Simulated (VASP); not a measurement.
# Be2Ag (Fd-3m) in VASP: notebook, part 2 of 2

VASP 6.6.1.

### Step 4. Single point, r2SCAN

This run uses another cell than the first one, of 10.61 Å³/atom.

Input file POSCAR:

```
Be2Ag
1.0
    0.0000000000      3.1695860600      3.1695860600
    3.1695860600      0.0000000000      3.1695860600
    3.1695860600      3.1695860600      0.0000000000
Be Ag
4 2
Direct
    0.6250000000      0.6250000000      0.6250000000
    0.1250000000      0.6250000000      0.6250000000
    0.6250000000      0.6250000000      0.1250000000
    0.6250000000      0.1250000000      0.6250000000
    0.0000000000      0.0000000000      0.0000000000
    0.2500000000      0.2500000000      0.2500000000
```

Input file INCAR.step1:

```
PREC = Accurate
ENCUT = 520
ISMEAR = -1
SIGMA = 0.1
LREAL = F
LASPH = T
NELM = 100
NBANDS = 24
GGA = PE
ALGO = Normal
EDIFF = 1E-4
LWAVE = T
LCHARG = F
```

Input file INCAR.step2:

```
PREC = Accurate
ENCUT = 520
EDIFF = 1E-6
ISMEAR = -1
SIGMA = 0.1
LREAL = F
LASPH = T
NELM = 100
ALGO = Normal
ISIF = 2
LWAVE = F
LCHARG = F
METAGGA = R2SCAN
LMIXTAU = T
NBANDS = 24
ISTART = 1
```

Input file KPOINTS:

```
regular mesh
0
Gamma
  9 9 9
```

Potentials or basis: VASP PAW PBE potentials, release 64 (Be, Ag).

Command:

```bash
cat potpaw_PBE.64/Be/POTCAR potpaw_PBE.64/Ag/POTCAR > POTCAR
cp INCAR.step1 INCAR
mpirun -np 1 vasp_std > vasp.out
cp INCAR.step2 INCAR
mpirun -np 1 vasp_std > vasp.out
```

OUTCAR:

```text
PREC = Accurate
   ENCUT = 520
   EDIFF = 1E-6
   ISMEAR = -1
   LREAL = F
   LASPH = T
   NELM = 100
   ISIF = 2
   METAGGA = R2SCAN
   ISTART = 1

 ion  position               nearest neighbor table
   1  0.625  0.625  0.625-   2 2.24   3 2.24   4 2.24   3 2.24   4 2.24   2 2.24   6 2.63   5 2.63
                             6 2.63   5 2.63   6 2.63   5 2.63
   2  0.125  0.625  0.625-   1 2.24   3 2.24   4 2.24   1 2.24   3 2.24   4 2.24   5 2.63   6 2.63
                             5 2.63   5 2.63   6 2.63   6 2.63
   3  0.625  0.625  0.125-   1 2.24   1 2.24   2 2.24   4 2.24   4 2.24   2 2.24   6 2.63   5 2.63
                             6 2.63   5 2.63   6 2.63   5 2.63
   4  0.625  0.125  0.625-   1 2.24   3 2.24   1 2.24   2 2.24   3 2.24   2 2.24   5 2.63   6 2.63
                             5 2.63   6 2.63   6 2.63   5 2.63
   5  0.000  0.000  0.000-   1 2.63   3 2.63   4 2.63   1 2.63   2 2.63   3 2.63   1 2.63   2 2.63
                             4 2.63   2 2.63   3 2.63   4 2.63   6 2.74   6 2.74   6 2.74   6 2.74
   6  0.250  0.250  0.250-   2 2.63   3 2.63   4 2.63   1 2.63   2 2.63   4 2.63   1 2.63   2 2.63
                             3 2.63   1 2.63   3 2.63   4 2.63   5 2.74   5 2.74   5 2.74   5 2.74

  LATTYP: Found a face centered cubic cell.
 ALAT       =     6.3391721200

  Lattice vectors:

 A1 = (   0.0000000000,   3.1695860600,   3.1695860600)
 A2 = (   3.1695860600,   0.0000000000,   3.1695860600)
 A3 = (   3.1695860600,   3.1695860600,   0.0000000000)

Analysis of symmetry for initial positions (statically):
=====================================================================
 Subroutine PRICEL returns:
 Original cell was already a primitive cell.

 Routine SETGRP: Setting up the symmetry group for a
 face centered cubic supercell.

 Subroutine GETGRP returns: Found 48 space group operations
 (whereof 24 operations were pure point group operations)
 out of a pool of 48 trial point group operations.

The static configuration has the point symmetry T_d .
 The point group associated with its full space group is O_h .

Analysis of symmetry for dynamics (positions and initial velocities):
=====================================================================
 Subroutine PRICEL returns:
 Original cell was already a primitive cell.

 Routine SETGRP: Setting up the symmetry group for a
 face centered cubic supercell.

 Subroutine GETGRP returns: Found 48 space group operations
 (whereof 24 operations were pure point group operations)
 out of a pool of 48 trial point group operations.

The dynamic configuration has the point symmetry T_d .
 The point group associated with its full space group is O_h .

 Subroutine INISYM returns: Found 48 space group operations
 (whereof 24 operations are pure point group operations),
 and found     1 'primitive' translations

----------------------------------------------------------------------------------------

                                     Primitive cell

  volume of cell :      63.6851

  direct lattice vectors                    reciprocal lattice vectors
     0.000000000  3.169586060  3.169586060    -0.157749306  0.157749306  0.157749306
     3.169586060  0.000000000  3.169586060     0.157749306 -0.157749306  0.157749306
     3.169586060  3.169586060  0.000000000     0.157749306  0.157749306 -0.157749306

  length of vectors
[... 50 lines left out ...]
  0.333333  0.000000  0.000000      8.000000
  0.444444  0.000000  0.000000      8.000000
  0.111111  0.111111  0.000000      6.000000
[... 16 lines left out ...]
 -0.333333  0.333333  0.000000     12.000000
  0.444444  0.444444  0.000000      6.000000
 [... further k-points ...]
   k-points           NKPTS =     35   k-points in BZ     NKDIM =     35   number of bands    NBANDS=     24
   number of dos      NEDOS =    301   number of ions     NIONS =      6
   total plane-waves  NPLWV =  46656
   dimension x,y,z NGX =    36 NGY =   36 NGZ =   36
   dimension x,y,z NGXF=    72 NGYF=   72 NGZF=   72
   ions per type =               4   2
   NGX,Y,Z   is equivalent  to a cutoff of  13.35, 13.35, 13.35 a.u.
   NGXF,Y,Z  is equivalent  to a cutoff of  26.70, 26.70, 26.70 a.u.
 SYSTEM =  unknown system
   PREC   = accura    normal or accurate (medium, high low for compatibility)
   ISTART =      1    job   : 0-new  1-cont  2-samecut
   ICHARG =      0    charge: 1-file 2-atom 10-const
   ISPIN  =      1    spin polarized calculation?
   LNONCOLLINEAR =      F non collinear calculations
   LSORBIT =      F    spin-orbit coupling
   LASPH  =      T    aspherical Exc in radial PAW
   ENCUT  =  520.0 eV  38.22 Ry    6.18 a.u.   8.33  8.33  8.33*2*pi/ulx,y,z
   NELM   =    100;   NELMIN=  2; NELMDL=  0     # of ELM steps
   EDIFF  = 0.1E-05   stopping-criterion for ELM
   LREAL  =      F    real-space projection
   EDIFFG = 0.1E-04   stopping-criterion for IOM
   NSW    =      0    number of steps for IOM
   IBRION =     -1    ionic relax: 0-MD 1-quasi-New 2-CG
   NFREE  =      0    steps in history (QN), initial steepest desc. (CG)
   ISIF   =      2    stress and relaxation
   ISYM   =      2    0-nonsym 1-usesym 2-fastsym
   POTIM  = 0.5000    time-step for ionic-motion
   TEBEG  =    0.0;   TEEND  =   0.0 temperature during run
   PSTRESS=    0.0 pullay stress
   NELECT =      30.0000    total number of electrons
   NUPDOWN=      -1.0000    fix difference up-down
   EMIN   =  10.00;   EMAX   =-10.00  energy-range for DOS
   EFERMI =   0.00;   METHOD = LEGACY
   ISMEAR =    -1;   SIGMA  =   0.10  broadening in eV -4-tet -1-fermi 0-gaus
   EFERMI_NEDOS =   21; number of points for ismear=-14 and -15
   IALGO  =     38    algorithm
   IMIX   =      4    mixing-type and parameters
     AMIX     =   0.40;   BMIX     =  1.00
     AMIX_MAG =   1.60;   BMIX_MAG =  1.00
  volume/ion in A,a.u.               =      10.61        71.63
  Fermi-wavevector in a.u.,A,eV,Ry     =   1.273804  2.407141 22.076505  1.622577
  Thomas-Fermi vector in A             =   2.406607
   LORBIT       =      0    0 simple, 1 ext, 2 COOP (PROOUT), +10 PAW based schemes
   METAGGA = R2SCAN    functional components
   LHFCALC =     F    Hartree Fock is set to
   AEXX    =    0.0000 exact exchange contribution
   IVDW    =     0    specifies the selected vdW correction
   LEPSILON=     F    determine dielectric tensor
   LRPA    =     F    only Hartree local field effects (RPA)
 non-spin polarized calculation
  energy-cutoff  :      520.00
  volume of cell :       63.69
 maximum number of plane-waves:      1739
 NGX is ok and might be reduce to    36
   NGX = 17   NGY = 17   NGZ = 17

 number of electron      30.0000006 magnetization

 Free energy of the ion-electron system (eV)
  ---------------------------------------------------
  ext. energy  EPLUGINS =         0.00000000
  ---------------------------------------------------
  free energy    TOTEN  =       -59.93436245 eV

  energy without entropy =      -59.90871971  energy(sigma->0) =      -59.92154108

 E-fermi :   8.3982     XC(G=0): -12.5605

 val. band max:        8.3844223247   @ k =   0.4444   0.3333   0.1111
 cond. band min:       8.4986800853   @ k =   0.1111   0.1111   0.0000
 fundamental gap:      0.1142577607
 Fermi energy:         8.3982213837

 k-point     1 :       0.0000    0.0000    0.0000
  band No.  band energies     occupation
      1      -2.3987      2.00000
      2       1.2110      2.00000
      3       1.2110      2.00000
      4       1.7701      2.00000
      5       1.7701      2.00000
      6       1.7701      2.00000
[... 637 lines left out ...]
     23      18.7904      0.00000
     24      19.7925      0.00000

 [... further k-points ...]

------------------------ aborting loop because EDIFF is reached ----------------------------------------

  FORCE on cell =-STRESS in cart. coord.  units (eV):
  Direction    XX          YY          ZZ          XY          YZ          ZX
  --------------------------------------------------------------------------------------
  -------------------------------------------------------------------------------------
  Total        1.1789262      1.1789262      1.1789262      0.0000000      0.0000000      0.0000000
  in kB       29.6592085     29.6592085     29.6592085      0.0000000      0.0000000      0.0000000
  external PRESSURE =      29.6592085 kB  Pullay stress =       0.0000000 kB

 VOLUME and BASIS-vectors are now :
 -----------------------------------------------------------------------------
  energy-cutoff  :      520.00
  volume of cell :       63.69
      direct lattice vectors                 reciprocal lattice vectors
     0.000000000  3.169586060  3.169586060    -0.157749306  0.157749306  0.157749306
     3.169586060  0.000000000  3.169586060     0.157749306 -0.157749306  0.157749306
     3.169586060  3.169586060  0.000000000     0.157749306  0.157749306 -0.157749306

 POSITION                                       TOTAL-FORCE (eV/Angst)
 -----------------------------------------------------------------------------------
      3.96198      3.96198      3.96198         0.000000      0.000000      0.000000
      3.96198      2.37719      2.37719         0.000000      0.000000      0.000000
      2.37719      2.37719      3.96198         0.000000      0.000000      0.000000
      2.37719      3.96198      2.37719         0.000000      0.000000      0.000000
      0.00000      0.00000      0.00000        -0.000000      0.000000      0.000000
      1.58479      1.58479      1.58479         0.000000     -0.000000     -0.000000
 -----------------------------------------------------------------------------------
    total drift:                                0.000000     -0.000000      0.000000

  FREE ENERGIE OF THE ION-ELECTRON SYSTEM (eV)
  ---------------------------------------------------
  free  energy   TOTEN  =       -59.9343624510 eV

  energy  without entropy=      -59.9087197142  energy(sigma->0) =      -59.92154108
```

Run time: 3.4 min. Hardware: 1 thread of Intel Xeon 6975P-C (Granite Rapids), shared host; peak memory 0.24 GiB.

What came out:

- Free energy: -59.9344 eV
- Pressure: 3.0 GPa
- Band gap on the k mesh: zero (bands 15 and 16 overlap by 2.20 eV)

Caveat: the PAW data sets were made with another functional, which shifts forces and pressure a little.

### Step 5. Summary

| cell | gap on the mesh (eV) | pressure (GPa) |
| --- | --- | --- |
| a = 4.421 Å, angles 60.0°, 6 atoms | none | 9.6 |
| a = 4.452 Å, angles 60.0°, 6 atoms | none | 6.1 |
| a = 4.482 Å, angles 60.0°, 6 atoms | none | 3.0 |

Alike in all rows: task single point; level r2SCAN; potentials or basis VASP PAW PBE potentials, release 64 (Be, Ag); no spin polarisation; k mesh 9 × 9 × 9; cutoff (eV) 520; smearing fermi-dirac 0.1 eV.

Caveats: the PAW data sets were made with another functional, which shifts forces and pressure a little; the cell stands under pressure (at least some runs).

Total energies depend on the potentials used, so only differences within one code and one set of settings carry meaning.

The gap in the log of VASP goes by the Fermi energy; the results here count the filled bands.